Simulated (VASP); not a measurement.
# Eu (Im-3m) in VASP: notebook

Runs on Eu. Level: PBEsol+U. Tasks: single point.

All numbers are computed with VASP 6.6.1; they aren't measurements. Logs are shortened: lines on timing, memory, paths and dates and some standing lists are left out, and cuts for length are marked.

## (1) The crystal as given

The structure is cubic, space group Im-3m (No. 229). The conventional cell has a = 4.606 Å, b = 4.606 Å, c = 4.606 Å, α = 90.00°, β = 90.00°, γ = 90.00°. Eu (site symmetry m-3m) has 8 Eu at 3.99 Å as nearest neighbours.

## (2) Single point, PBEsol+U, collinear spin, typed start

INCAR reads:

```
SYSTEM = Eu
PREC     = Accurate       ! precision mode
ENCUT    = 520            ! plane-wave cutoff, eV
EDIFF    = 1E-6           ! SCF threshold, eV
ISMEAR   = -1             ! smearing method
SIGMA    = 0.1            ! smearing width, eV
LREAL    = .FALSE.        ! projectors in reciprocal space
LASPH    = .TRUE.         ! aspherical terms in the spheres
NELM     = 150            ! most SCF steps
ALGO     = Normal         ! electronic algorithm
ISIF     = 2              ! what is computed and relaxed
LWAVE    = .FALSE.        ! write WAVECAR
LCHARG   = .TRUE.         ! write CHGCAR
ISPIN    = 2              ! spin polarisation
MAGMOM   = 7              ! initial moments
LORBIT   = 11             ! projections on sites
LMAXMIX  = 6              ! l up to which the mixer works
LDAU     = .TRUE.         ! DFT+U
LDAUTYPE = 2            
LDAUL    = 3              ! shell
LDAUU    = 6              ! U, eV
LDAUJ    = 0            
LDAUPRINT= 1            
GGA      = PS             ! functional
LELF     = .TRUE.         ! ELF
LVHAR    = .TRUE.       
NBANDS   = 18             ! bands
```

KPOINTS reads:

```
regular mesh
0
G
  10 10 10
  0 0 0
```

POSCAR reads:

```
Eu
1.0
   -2.3030000000      2.3030000000      2.3030000000
    2.3030000000     -2.3030000000      2.3030000000
    2.3030000000      2.3030000000     -2.3030000000
Eu
1
Direct
    0.0000000000      0.0000000000      0.0000000000
```

Potentials or basis: VASP PAW PBE potentials, release 64 (Eu).

On the command line:

```
$ cat potpaw_PBE.64/Eu/POTCAR > POTCAR
$ mpirun -np 1 vasp_std > vasp.out
```

OUTCAR:

```text
SYSTEM = Eu
   PREC = Accurate
   ENCUT = 520
   EDIFF = 1E-6
   ISMEAR = -1
   LREAL = .FALSE.
   LASPH = .TRUE.
   NELM = 150
   ISIF = 2
   ISPIN = 2
   LORBIT = 11
   GGA = PS

 ion  position               nearest neighbor table
   1  0.000  0.000  0.000-

  LATTYP: Found a body centered cubic cell.
 ALAT       =     4.6060000000

  Lattice vectors:

 A1 = (  -2.3030000000,   2.3030000000,   2.3030000000)
 A2 = (   2.3030000000,  -2.3030000000,   2.3030000000)
 A3 = (   2.3030000000,   2.3030000000,  -2.3030000000)

Analysis of symmetry for initial positions (statically):
=====================================================================
 Subroutine PRICEL returns:
 Original cell was already a primitive cell.

 Routine SETGRP: Setting up the symmetry group for a
 body centered cubic supercell.

 Subroutine GETGRP returns: Found 48 space group operations
 (whereof 48 operations were pure point group operations)
 out of a pool of 48 trial point group operations.

The static configuration has the point symmetry O_h .

Analysis of symmetry for dynamics (positions and initial velocities):
=====================================================================
 Subroutine PRICEL returns:
 Original cell was already a primitive cell.

 Routine SETGRP: Setting up the symmetry group for a
 body centered cubic supercell.

 Subroutine GETGRP returns: Found 48 space group operations
 (whereof 48 operations were pure point group operations)
 out of a pool of 48 trial point group operations.

The dynamic configuration has the point symmetry O_h .

Analysis of structural, dynamic, and magnetic symmetry:
=====================================================================
 Subroutine PRICEL returns:
 Original cell was already a primitive cell.

 Routine SETGRP: Setting up the symmetry group for a
 body centered cubic supercell.

 Subroutine GETGRP returns: Found 48 space group operations
 (whereof 48 operations were pure point group operations)
 out of a pool of 48 trial point group operations.

The overall configuration has the point symmetry O_h .

 Subroutine INISYM returns: Found 48 space group operations
 (whereof 48 operations are pure point group operations),
 and found     1 'primitive' translations

----------------------------------------------------------------------------------------

                                     Primitive cell

  volume of cell :      48.8587

  direct lattice vectors                    reciprocal lattice vectors
    -2.303000000  2.303000000  2.303000000     0.000000000  0.217108120  0.217108120
     2.303000000 -2.303000000  2.303000000     0.217108120  0.000000000  0.217108120
     2.303000000  2.303000000 -2.303000000     0.217108120  0.217108120  0.000000000

  length of vectors
     3.988913010  3.988913010  3.988913010     0.307037248  0.307037248  0.307037248

  position of ions in fractional coordinates (direct lattice)
     0.000000000  0.000000000  0.000000000

  ion indices of the primitive-cell ions
   primitive index   ion index
                 1           1

[... 93 lines left out ...]
  Fermi-wavevector in a.u.,A,eV,Ry     =   1.151447  2.175919 18.039008  1.325830
  Thomas-Fermi vector in A             =   2.288104
   LORBIT       =     11    0 simple, 1 ext, 2 COOP (PROOUT), +10 PAW based schemes
 LDA+U is selected, type is set to LDAUTYPE =  2
   angular momentum for each species LDAUL =     3
   U (eV)           for each species LDAUU =   6.0
   J (eV)           for each species LDAUJ =   0.0
   GGA     = PS    functional components
   LHFCALC =     F    Hartree Fock is set to
   AEXX    =    0.0000 exact exchange contribution
   IVDW    =     0    specifies the selected vdW correction
   LEPSILON=     F    determine dielectric tensor
   LRPA    =     F    only Hartree local field effects (RPA)
 spin polarized calculation
  energy-cutoff  :      520.00
  volume of cell :       48.86
 maximum number of plane-waves:      1332
 NGX is ok and might be reduce to    30
   NGX = 15   NGY = 15   NGZ = 15

atom =   1  type =  1  l = 3

 onsite density matrix

spin component  1

  0.9767 -0.0000  0.0008  0.0000 -0.0000 -0.0000 -0.0000
 -0.0000  0.9768  0.0000  0.0000 -0.0000  0.0000  0.0000
  0.0008  0.0000  0.9762 -0.0000  0.0000  0.0000  0.0000
  0.0000  0.0000 -0.0000  0.9773 -0.0000  0.0000  0.0000
 -0.0000 -0.0000  0.0000 -0.0000  0.9762 -0.0000 -0.0008
 -0.0000  0.0000  0.0000  0.0000 -0.0000  0.9756 -0.0000
 -0.0000  0.0000  0.0000  0.0000 -0.0008 -0.0000  0.9767

spin component  2

  0.0001  0.0000  0.0000 -0.0000  0.0000  0.0000  0.0000
  0.0000  0.0001 -0.0000 -0.0000 -0.0000 -0.0000  0.0000
  0.0000 -0.0000  0.0001  0.0000 -0.0000 -0.0000 -0.0000
 -0.0000 -0.0000  0.0000  0.0001  0.0000 -0.0000 -0.0000
  0.0000 -0.0000 -0.0000  0.0000  0.0001  0.0000 -0.0000
  0.0000 -0.0000 -0.0000 -0.0000  0.0000  0.0000  0.0000
  0.0000  0.0000 -0.0000 -0.0000 -0.0000  0.0000  0.0001

 occupancies and eigenvectors

  o =  0.0000  v =  0.0000  0.0000  0.0000  0.0000  0.0000  0.0000  0.0000 -0.0011 -0.0000  0.0014 -0.0000  0.7906 -0.0025  0.6124      0.0000  0.0000  0.0000  0.0000  0.0000  0.0000  0.0000  0.0000  0.0000  0.0000  0.0000  0.0000  0.0000  0.0000
  o =  0.0000  v =  0.0000  0.0000  0.0000  0.0000  0.0000  0.0000  0.0000  0.0005 -0.0000 -0.0007 -0.0000 -0.0020 -1.0000 -0.0015      0.0000  0.0000  0.0000  0.0000  0.0000  0.0000  0.0000  0.0000  0.0000  0.0000  0.0000  0.0000  0.0000  0.0000
  o =  0.0000  v =  0.0000  0.0000  0.0000  0.0000  0.0000  0.0000  0.0000 -0.6124  0.0000  0.7906 -0.0000 -0.0014 -0.0009 -0.0011      0.0000  0.0000  0.0000  0.0000  0.0000  0.0000  0.0000  0.0000  0.0000  0.0000  0.0000  0.0000  0.0000  0.0000
  o =  0.0001  v =  0.0000  0.0000  0.0000  0.0000  0.0000  0.0000  0.0000  0.0000  1.0000  0.0000  0.0000  0.0000 -0.0000 -0.0000      0.0000  0.0000  0.0000  0.0000  0.0000  0.0000  0.0000  0.0000  0.0000  0.0000  0.0000  0.0000  0.0000  0.0000
  o =  0.0001  v =  0.0000  0.0000  0.0000  0.0000  0.0000  0.0000  0.0000  0.0004 -0.0000  0.0003 -0.0013  0.6124 -0.0000 -0.7906      0.0000  0.0000  0.0000  0.0000  0.0000  0.0000  0.0000  0.0000  0.0000  0.0000  0.0000  0.0000  0.0000  0.0000
  o =  0.0001  v =  0.0000  0.0000  0.0000  0.0000  0.0000  0.0000  0.0000 -0.0003 -0.0000 -0.0003  1.0000  0.0008 -0.0000 -0.0011      0.0000  0.0000  0.0000  0.0000  0.0000  0.0000  0.0000  0.0000  0.0000  0.0000  0.0000  0.0000  0.0000  0.0000
  o =  0.0001  v =  0.0000  0.0000  0.0000  0.0000  0.0000  0.0000  0.0000  0.7906 -0.0000  0.6124  0.0004 -0.0003  0.0000  0.0004      0.0000  0.0000  0.0000  0.0000  0.0000  0.0000  0.0000  0.0000  0.0000  0.0000  0.0000  0.0000  0.0000  0.0000
  o =  0.9756  v = -0.6124 -0.0000  0.7906  0.0000 -0.0010 -0.0012 -0.0007  0.0000  0.0000  0.0000  0.0000  0.0000  0.0000  0.0000      0.0000  0.0000  0.0000  0.0000  0.0000  0.0000  0.0000  0.0000  0.0000  0.0000  0.0000  0.0000  0.0000  0.0000
  o =  0.9756  v =  0.0007  0.0000 -0.0009  0.0000  0.0518 -0.9978  0.0401  0.0000  0.0000  0.0000  0.0000  0.0000  0.0000  0.0000      0.0000  0.0000  0.0000  0.0000  0.0000  0.0000  0.0000  0.0000  0.0000  0.0000  0.0000  0.0000  0.0000  0.0000
  o =  0.9756  v = -0.0008 -0.0000  0.0010  0.0000  0.7889  0.0656  0.6111  0.0000  0.0000  0.0000  0.0000  0.0000  0.0000  0.0000      0.0000  0.0000  0.0000  0.0000  0.0000  0.0000  0.0000  0.0000  0.0000  0.0000  0.0000  0.0000  0.0000  0.0000
  o =  0.9768  v = -0.0000  1.0000 -0.0000 -0.0000  0.0000  0.0000 -0.0000  0.0000  0.0000  0.0000  0.0000  0.0000  0.0000  0.0000      0.0000  0.0000  0.0000  0.0000  0.0000  0.0000  0.0000  0.0000  0.0000  0.0000  0.0000  0.0000  0.0000  0.0000
  o =  0.9773  v = -0.0009 -0.0000 -0.0007 -1.0000  0.0039 -0.0000 -0.0050  0.0000  0.0000  0.0000  0.0000  0.0000  0.0000  0.0000      0.0000  0.0000  0.0000  0.0000  0.0000  0.0000  0.0000  0.0000  0.0000  0.0000  0.0000  0.0000  0.0000  0.0000
  o =  0.9773  v =  0.7906  0.0000  0.6124 -0.0012 -0.0003 -0.0000  0.0004  0.0000  0.0000  0.0000  0.0000  0.0000  0.0000  0.0000      0.0000  0.0000  0.0000  0.0000  0.0000  0.0000  0.0000  0.0000  0.0000  0.0000  0.0000  0.0000  0.0000  0.0000
  o =  0.9773  v = -0.0004  0.0000 -0.0003 -0.0063 -0.6124 -0.0000  0.7906  0.0000  0.0000  0.0000  0.0000  0.0000  0.0000  0.0000      0.0000  0.0000  0.0000  0.0000  0.0000  0.0000  0.0000  0.0000  0.0000  0.0000  0.0000  0.0000  0.0000  0.0000

 number of electron      17.0000008 magnetization       7.3933979

 Free energy of the ion-electron system (eV)
  ---------------------------------------------------
  ext. energy  EPLUGINS =         0.00000000
  ---------------------------------------------------
  free energy    TOTEN  =       -10.94035319 eV

  energy without entropy =      -10.89612743  energy(sigma->0) =      -10.91824031

 E-fermi :   1.4855     XC(G=0):  -8.3015

 val. band max:        1.4725577671   @ k =  -0.4000  -0.4000   0.1000
 cond. band min:       1.5092965562   @ k =   0.3000   0.2000   0.1000
 fundamental gap:      0.0367387890
 Fermi energy:         1.4854778298

 spin component 1

 k-point     1 :       0.0000    0.0000    0.0000
  band No.  band energies     occupation
      1     -39.5570      1.00000
      2     -18.3498      1.00000
      3     -18.3498      1.00000
      4     -18.3498      1.00000
      5      -2.6328      1.00000
      6      -0.5583      1.00000
[... 1001 lines left out ...]
     17      10.0739      0.00000
     18      10.9535      0.00000

 [... further k-points ...]
[... 5 lines left out ...]
  --------------------------------------------------------------------------------------
  -------------------------------------------------------------------------------------
  Total       -0.3344363     -0.3344363     -0.3344363     -0.0000000      0.0000000     -0.0000000
  in kB      -10.9668571    -10.9668571    -10.9668571     -0.0000000      0.0000000     -0.0000000
  external PRESSURE =     -10.9668571 kB  Pullay stress =       0.0000000 kB

 VOLUME and BASIS-vectors are now :
 -----------------------------------------------------------------------------
  energy-cutoff  :      520.00
  volume of cell :       48.86
      direct lattice vectors                 reciprocal lattice vectors
    -2.303000000  2.303000000  2.303000000     0.000000000  0.217108120  0.217108120
     2.303000000 -2.303000000  2.303000000     0.217108120  0.000000000  0.217108120
     2.303000000  2.303000000 -2.303000000     0.217108120  0.217108120  0.000000000

 POSITION                                       TOTAL-FORCE (eV/Angst)
 -----------------------------------------------------------------------------------
      0.00000      0.00000      0.00000         0.000000      0.000000      0.000000
 -----------------------------------------------------------------------------------
    total drift:                               -0.000000     -0.000000      0.000000

  FREE ENERGIE OF THE ION-ELECTRON SYSTEM (eV)
  ---------------------------------------------------
  free  energy   TOTEN  =       -10.9403531947 eV

  energy  without entropy=      -10.8961274308  energy(sigma->0) =      -10.91824031

 total charge

# of ion       s       p       d       f       tot
--------------------------------------------------
    1        2.074   5.713   0.196   6.829  14.813

 magnetization (x)

# of ion       s       p       d       f       tot
--------------------------------------------------
    1       -0.003  -0.092   0.094   6.829   6.827
```

Wall time 58 s (1 thread of Intel Xeon Platinum 8559C (Emerald Rapids), shared host); peak memory 0.23 GiB.

What came out:

```
Free energy                                           : -10.9404 eV
Pressure                                              : -1.1 GPa
Band gap on the k mesh                                : none (metal or under the smearing width)
Net moment                                            : 7.39 μB per cell
Site moments                                          : Eu +6.83 μB
Valence electrons inside the program's atomic spheres : Eu 14.81
```

Eigenvalues of the final occupation matrices:
| site | spin | trace | eigenvalues |
| --- | --- | --- | --- |
| site 1 f | 1 | 6.84 | 0.98 0.98 0.98 0.98 0.98 0.98 0.98 |
| site 1 f | 2 | 0.00 | 0.00 0.00 0.00 0.00 0.00 0.00 0.00 |

Caveat: the PAW data sets were made with another functional, which shifts forces and pressure a little; spin-orbit coupling is left out, which moves the levels of the heavy elements. The state reached can hang on the start; a lower one may exist.

## (3) Single point, PBEsol+U, collinear spin, typed start

INCAR reads:

```
SYSTEM = Eu
  ALGO = Normal
  EDIFF = 1E-6
  ENCUT = 520
  GGA = PS
  ISIF = 2
  ISMEAR = -1
  ISPIN = 2
  LASPH = .TRUE.
  LCHARG = .FALSE.
  LDAU = .TRUE.
  LDAUJ = 0
  LDAUL = 3
  LDAUPRINT = 1
  LDAUTYPE = 2
  LDAUU = 8.4
  LMAXMIX = 6
  LORBIT = 11
  LREAL = .FALSE.
  LWAVE = .FALSE.
  MAGMOM = 7.2
  NBANDS = 18
  NELM = 150
  PREC = Accurate
  SIGMA = 0.1
```

KPOINTS reads:

```
k-points
0
G
  10 10 10
  0 0 0
```

POSCAR is that of step 2.

Potentials or basis: VASP PAW PBE potentials, release 64 (Eu).

On the command line:

```
$ cat potpaw_PBE.64/Eu/POTCAR > POTCAR
$ mpirun -np 1 vasp_std > vasp.out
```

Wall time 63 s (1 thread of Intel Xeon Platinum 8559C (Emerald Rapids), shared host); peak memory 0.24 GiB.

Results (log left out):

```yaml
Free_energy: -10.7613 eV
Pressure: -0.8 GPa
Band_gap_on_the_k_mesh: none (metal or under the smearing width)
Net_moment: 7.38 μB per cell
Site_moments: Eu +6.84 μB
Valence_electrons_inside_the_program's_atomic_spheres: Eu 14.84
```

Levels at points of the mesh, in eV from the Fermi level:
Spin up:
```
           k point  band 8  band 9  band 10  band 11  band 12  band 13  band 14  band 15  band 16  band 17
(0.00, 0.00, 0.00)   -2.96   -2.87    -2.87    -2.87    -2.83     1.91     1.91     1.91     3.41     3.41
(0.50, 0.00, 0.00)   -2.88   -2.87    -2.87    -2.85    -1.49     0.48     0.66     3.26     3.96     5.43
(0.50, 0.50, 0.50)   -2.93   -2.85    -2.85    -2.85    -0.75    -0.75     4.24     4.24     4.24     4.95
```
Spin down:
```
           k point  band 2  band 3  band 4  band 5  band 6  band 7  band 8  band 9
(0.00, 0.00, 0.00)  -17.37  -17.37  -17.37   -3.49    2.81    2.81    2.81    4.47
(0.50, 0.00, 0.00)  -17.76  -17.50  -17.38   -0.82    1.19    1.44    4.29    5.12
(0.50, 0.50, 0.50)  -17.64  -17.64  -17.64   -0.04   -0.04    4.79    4.79    4.79
```

Eigenvalues of the final occupation matrices:
| site | spin | trace | eigenvalues |
| --- | --- | --- | --- |
| site 1 f | 1 | 6.86 | 0.98 0.98 0.98 0.98 0.98 0.98 0.98 |
| site 1 f | 2 | 0.00 | 0.00 0.00 0.00 0.00 0.00 0.00 0.00 |

Caveat: the PAW data sets were made with another functional, which shifts forces and pressure a little; spin-orbit coupling is left out, which moves the levels of the heavy elements.

## (4) Single point, PBEsol+U, collinear spin, typed start

INCAR reads:

```
  PREC = Accurate
  ENCUT = 520
  EDIFF = 1E-6
  ISMEAR = -1
  SIGMA = 0.1
  LREAL = F
  LASPH = T
  NELM = 150
  ALGO = Normal
  ISIF = 2
  LWAVE = F
  LCHARG = T
  ISPIN = 2
  MAGMOM = 7.2
  LORBIT = 11
  LMAXMIX = 6
  LDAU = T
  LDAUTYPE = 2
  LDAUL = 3
  LDAUU = 6
  LDAUJ = 0
  LDAUPRINT = 1
  GGA = PS
  LELF = T
  LVHAR = T
  NBANDS = 18
```

KPOINTS reads:

```
regular mesh
0
Gamma
  10 10 10
```

POSCAR is that of step 3.

On the command line:

```
$ cat potpaw_PBE.64/Eu/POTCAR > POTCAR
$ mpirun -np 1 vasp_std > vasp.out
```

Wall time 54 s (1 thread of Intel Xeon Platinum 8559C (Emerald Rapids), shared host); peak memory 0.24 GiB.

It converged, with:

```yaml
Free_energy: -10.9404 eV
Pressure: -1.1 GPa
Band_gap_on_the_k_mesh: none (metal or under the smearing width)
Net_moment: 7.39 μB per cell
Site_moments: Eu +6.83 μB
Valence_electrons_inside_the_program's_atomic_spheres: Eu 14.81
```

Levels at points of the mesh, in eV from the Fermi level:
Spin up:
```csv
k point,band 9,band 10,band 11,band 12,band 13,band 14,band 15,band 16
"(0.00, 0.00, 0.00)",-1.94,-1.94,-1.94,-1.90,1.87,1.87,1.87,3.38
"(0.50, 0.00, 0.00)",-1.95,-1.94,-1.93,-1.50,0.48,0.63,3.22,3.92
"(0.50, 0.50, 0.50)",-1.92,-1.92,-1.92,-0.76,-0.76,4.25,4.25,4.25
```
Spin down:
| k point | band 2 | band 3 | band 4 | band 5 | band 6 | band 7 | band 8 | band 9 |
| --- | --- | --- | --- | --- | --- | --- | --- | --- |
| (0.00, 0.00, 0.00) | -17.47 | -17.47 | -17.47 | -3.47 | 2.79 | 2.79 | 2.79 | 4.46 |
| (0.50, 0.00, 0.00) | -17.85 | -17.59 | -17.47 | -0.81 | 1.20 | 1.44 | 4.28 | 5.09 |
| (0.50, 0.50, 0.50) | -17.73 | -17.73 | -17.73 | -0.03 | -0.03 | 4.74 | 4.74 | 4.74 |

Eigenvalues of the final occupation matrices:
| site | spin | trace | eigenvalues |
| --- | --- | --- | --- |
| site 1 f | 1 | 6.84 | 0.98 0.98 0.98 0.98 0.98 0.98 0.98 |
| site 1 f | 2 | 0.00 | 0.00 0.00 0.00 0.00 0.00 0.00 0.00 |

Caveat: the PAW data sets were made with another functional, which shifts forces and pressure a little; spin-orbit coupling is left out, which moves the levels of the heavy elements.
